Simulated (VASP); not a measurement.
# Gd3Ga (Pm-3m) in VASP: single point with PBEsol

Aim: the single point of Gd3Ga with PBEsol.

Program: VASP 6.6.1. These are calculated values, not measurements. Logs are shortened: lines on timing, memory, paths and dates and some standing lists are left out, and cuts for length are marked.

## 1. The cell of the first run

It takes space group Pm-3m (No. 221, cubic). The conventional cell has a = 4.759 Å, b = 4.759 Å, c = 4.759 Å, α = 90.00°, β = 90.00°, γ = 90.00°. Within 4.4 Å of Gd (site symmetry 4/mmm) lie 8 Gd at 3.37 Å and 4 Ga at 3.37 Å. Gd (site symmetry 4/mmm) has 8 Gd at 3.37 Å and 4 Ga at 3.37 Å within 4.4 Å. Ga (site symmetry m-3m) has 12 Gd at 3.37 Å within 4.4 Å.

## 2. Single point, PBEsol, collinear spin, antiferromagnetic start

Contents of INCAR:

```
PREC = Accurate
ENCUT = 600
EDIFF = 1E-6
ISMEAR = -1
SIGMA = 0.1
LREAL = False
LASPH = True
NELM = 200
ALGO = Normal
ISIF = 2
LWAVE = False
LCHARG = False
ISPIN = 2
MAGMOM = 8.4 -8.4 8.4 -8.4 8.4 -8.4 0 0
LORBIT = 11
LMAXMIX = 6
GGA = PS
NBANDS = 81
GGA_COMPAT = False
KPAR = 4
```

Contents of KPOINTS:

```
regular mesh
0
Gamma
  3 5 5
```

Contents of POSCAR:

```
Gd3Ga
1.0
    9.5180700000      0.0000000000      0.0000000000
    0.0000000000      4.7590400000      0.0000000000
    0.0000000000      0.0000000000      4.7590400000
Gd Ga
6 2
Direct
    0.0000000000      0.5000000000      0.5000000000
    0.2500000000      0.0000000000      0.5000000000
    0.2500000000      0.5000000000      0.0000000000
    0.5000000000      0.5000000000      0.5000000000
    0.7500000000      0.0000000000      0.5000000000
    0.7500000000      0.5000000000      0.0000000000
    0.0000000000      0.0000000000      0.0000000000
    0.5000000000      0.0000000000      0.0000000000
```

Potentials or basis: VASP PAW PBE potentials, release 64 (Gd, Ga_d).

On the command line:

```bash
$ cat potpaw_PBE.64/Gd/POTCAR potpaw_PBE.64/Ga_d/POTCAR > POTCAR
$ mpirun -np 4 vasp_std > vasp.out
```

OUTCAR:

```text
PREC = Accurate
   ENCUT = 600
   EDIFF = 1E-6
   ISMEAR = -1
   LREAL = False
   LASPH = True
   NELM = 200
   ISIF = 2
   ISPIN = 2
   LORBIT = 11
   GGA = PS

 ion  position               nearest neighbor table
   1  0.000  0.500  0.500-   2 3.37   3 3.37   5 3.37   6 3.37   3 3.37   6 3.37   2 3.37   5 3.37

   2  0.250  0.000  0.500-   1 3.37   4 3.37   1 3.37   4 3.37   3 3.37   3 3.37   3 3.37   3 3.37

   3  0.250  0.500  0.000-   1 3.37   4 3.37   1 3.37   4 3.37   2 3.37   2 3.37   2 3.37   2 3.37

   4  0.500  0.500  0.500-   2 3.37   3 3.37   5 3.37   6 3.37   3 3.37   6 3.37   2 3.37   5 3.37

   5  0.750  0.000  0.500-   1 3.37   4 3.37   1 3.37   4 3.37   6 3.37   6 3.37   6 3.37   6 3.37

   6  0.750  0.500  0.000-   1 3.37   4 3.37   1 3.37   4 3.37   5 3.37   5 3.37   5 3.37   5 3.37

   7  0.000  0.000  0.000-
   8  0.500  0.000  0.000-

  LATTYP: Found a simple tetragonal cell.
 ALAT       =     4.7590400000
 C/A-ratio  =     1.9999978987

  Lattice vectors:

 A1 = (   0.0000000000,   4.7590400000,   0.0000000000)
 A2 = (   0.0000000000,   0.0000000000,   4.7590400000)
 A3 = (   9.5180700000,   0.0000000000,   0.0000000000)

Analysis of symmetry for initial positions (statically):
=====================================================================
 Subroutine PRICEL returns following result:

  LATTYP: Found a simple cubic cell.
 ALAT       =     4.7590350000
[... 12 lines left out ...]
 Subroutine GETGRP returns: Found 16 space group operations
 (whereof 16 operations were pure point group operations)
 out of a pool of 16 trial point group operations.

The static configuration has the point symmetry D_4h.

Analysis of symmetry for dynamics (positions and initial velocities):
=====================================================================
 Subroutine PRICEL returns following result:

  LATTYP: Found a simple cubic cell.
 ALAT       =     4.7590350000
[... 12 lines left out ...]
 Subroutine GETGRP returns: Found 16 space group operations
 (whereof 16 operations were pure point group operations)
 out of a pool of 16 trial point group operations.

The dynamic configuration has the point symmetry D_4h.

Analysis of structural, dynamic, and magnetic symmetry:
[... 155 lines left out ...]
  ---------------------------------------------------
  ext. energy  EPLUGINS =         0.00000000
  ---------------------------------------------------
  free energy    TOTEN  =       -81.36433283 eV

  energy without entropy =      -81.01840912  energy(sigma->0) =      -81.19137097

 E-fermi :   3.5092     XC(G=0): -10.7032

 val. band max:        3.4610093668   @ k =   0.0000   0.4000   0.2000
 cond. band min:       3.5292021448   @ k =   0.3333   0.2000   0.2000
 fundamental gap:      0.0681927780
 Fermi energy:         3.5091666943

 spin component 1

 k-point     1 :       0.0000    0.0000    0.0000
  band No.  band energies     occupation
      1     -41.4131      1.00000
      2     -41.3630      1.00000
      3     -41.3375      1.00000
      4     -38.2427      1.00000
      5     -38.2047      1.00000
      6     -38.1586      1.00000
[... 973 lines left out ...]
     78       4.3012      0.00036
     79       4.3330      0.00026
 Fermi energy:         3.5091666943

 spin component 2

 k-point     1 :       0.0000    0.0000    0.0000
  band No.  band energies     occupation
      1     -41.4131      1.00000
      2     -41.3630      1.00000
      3     -41.3375      1.00000
      4     -38.2427      1.00000
      5     -38.2047      1.00000
      6     -38.1586      1.00000
[... 973 lines left out ...]
     78       4.3012      0.00036
     79       4.3328      0.00026
 [bands above 79 left out]

------------------------ aborting loop because EDIFF is reached ----------------------------------------

  FORCE on cell =-STRESS in cart. coord.  units (eV):
  Direction    XX          YY          ZZ          XY          YZ          ZX
  --------------------------------------------------------------------------------------
  -------------------------------------------------------------------------------------
  Total       -4.2205892     -3.7279636     -3.7279636      0.0000000      0.0000000      0.0000000
  in kB      -31.3686666    -27.7073276    -27.7073276      0.0000000      0.0000000      0.0000000
  external PRESSURE =     -28.9277740 kB  Pullay stress =       0.0000000 kB

 VOLUME and BASIS-vectors are now :
 -----------------------------------------------------------------------------
  energy-cutoff  :      600.00
  volume of cell :      215.57
      direct lattice vectors                 reciprocal lattice vectors
     9.518070000  0.000000000  0.000000000     0.105063316  0.000000000  0.000000000
     0.000000000  4.759040000  0.000000000     0.000000000  0.210126412  0.000000000
     0.000000000  0.000000000  4.759040000     0.000000000  0.000000000  0.210126412

 POSITION                                       TOTAL-FORCE (eV/Angst)
 -----------------------------------------------------------------------------------
      0.00000      2.37952      2.37952        -0.000000      0.000000      0.000000
      2.37952      0.00000      2.37952         0.046748     -0.000000      0.000000
      2.37952      2.37952      0.00000        -0.046748      0.000000     -0.000000
      4.75903      2.37952      2.37952        -0.000000      0.000000     -0.000000
      7.13855      0.00000      2.37952         0.046748     -0.000000     -0.000000
      7.13855      2.37952      0.00000        -0.046748      0.000000     -0.000000
      0.00000      0.00000      0.00000         0.000000      0.000000      0.000000
      4.75903      0.00000      0.00000         0.000000      0.000000      0.000000
 -----------------------------------------------------------------------------------
    total drift:                               -0.000000      0.000000      0.000000

  FREE ENERGIE OF THE ION-ELECTRON SYSTEM (eV)
  ---------------------------------------------------
  free  energy   TOTEN  =       -81.3643328275 eV

  energy  without entropy=      -81.0184091169  energy(sigma->0) =      -81.19137097

 total charge

# of ion       s       p       d       f       tot
--------------------------------------------------
    1        2.064   5.545   0.635   6.997  15.241
    2        2.065   5.544   0.622   7.013  15.244
    3        2.065   5.544   0.622   7.013  15.244
    4        2.064   5.545   0.635   6.997  15.241
    5        2.065   5.544   0.622   7.013  15.244
    6        2.065   5.544   0.622   7.013  15.244
    7        0.902   0.723   9.921   0.000  11.545
    8        0.902   0.723   9.921   0.000  11.545
--------------------------------------------------
tot         14.189  34.714  23.600  42.045 114.548

 magnetization (x)

# of ion       s       p       d       f       tot
--------------------------------------------------
    1        0.010  -0.065   0.208   6.786   6.938
    2       -0.009   0.067  -0.171  -6.767  -6.879
    3        0.009  -0.067   0.171   6.767   6.879
    4       -0.010   0.065  -0.208  -6.786  -6.938
    5        0.009  -0.067   0.171   6.767   6.879
    6       -0.009   0.067  -0.171  -6.767  -6.879
    7       -0.008  -0.022   0.004   0.000  -0.027
    8        0.008   0.022  -0.004   0.000   0.027
--------------------------------------------------
tot          0.000   0.000   0.000   0.000   0.000
```

OSZICAR:

```text
N       E                     dE             d eps       ncg     rms          rms(c)
DAV:   1     0.203134795502E+04    0.20313E+04   -0.35742E+04  4824   0.883E+03
DAV:   2     0.892238061428E+03   -0.11391E+04   -0.10352E+04  5496   0.195E+03
DAV:   3     0.258312211581E+03   -0.63393E+03   -0.58551E+03  5928   0.490E+02
DAV:   4     0.104967372502E+02   -0.24782E+03   -0.24167E+03  7024   0.381E+02
[... 13 lines left out ...]
DAV: 132    -0.813643392999E+02   -0.63331E-05   -0.44499E-05  6024   0.859E-02    0.666E-01
DAV: 133    -0.813643333014E+02    0.59985E-05   -0.43495E-05  5200   0.141E-01    0.291E-01
DAV: 134    -0.813643321889E+02    0.11125E-05   -0.13892E-05  3712   0.757E-02    0.258E-01
DAV: 135    -0.813643328275E+02   -0.63853E-06   -0.92226E-06  3920   0.798E-02
   1 F= -.81364333E+02 E0= -.81191371E+02  d E =-.345924E+00  mag=    -0.0000
```

Wall time 47 min (4 MPI ranks of Intel Xeon Platinum 8259CL at 2.50GHz (Skylake/Cascade Lake), shared host); peak memory 0.73 GiB.

What came out:

```yaml
Free_energy: -81.3643 eV
Pressure: -2.9 GPa
Band_gap_on_the_k_mesh: zero (filled and empty bands overlap)
Net_moment: 0.00 μB per cell
Site_moments: Gd +6.94, -6.88, +6.88, -6.94 (each value once); Ga -0.03, +0.03 μB
Valence_electrons_inside_the_program's_atomic_spheres: Gd 15.24; Ga 11.54
```

Levels at points of the mesh, in eV from the Fermi level:
Spin up:
```csv
k point,band 63,band 64,band 65,band 66,band 67,band 68,band 69,band 70,band 71,band 72
"(0.00, 0.00, 0.00)",-0.72,-0.72,-0.60,-0.60,-0.58,-0.16,0.36,0.50,0.50,0.67
```
Spin down:
```
           k point  band 64  band 65  band 66  band 67  band 68  band 69  band 70  band 71
(0.00, 0.00, 0.00)    -0.72    -0.60    -0.60    -0.58    -0.16     0.36     0.50     0.50
```

Caveat: the antiferromagnetic order is the one typed at the start, and another may lie lower; the PAW data sets were made with another functional, which shifts forces and pressure a little; spin-orbit coupling is left out, which moves the levels of the heavy elements; semilocal functionals describe open f shells poorly, which spoils levels, moments and volumes. The state reached can hang on the start; a lower one may exist.

The gap in the log of VASP goes by the Fermi energy; the results here count the filled bands.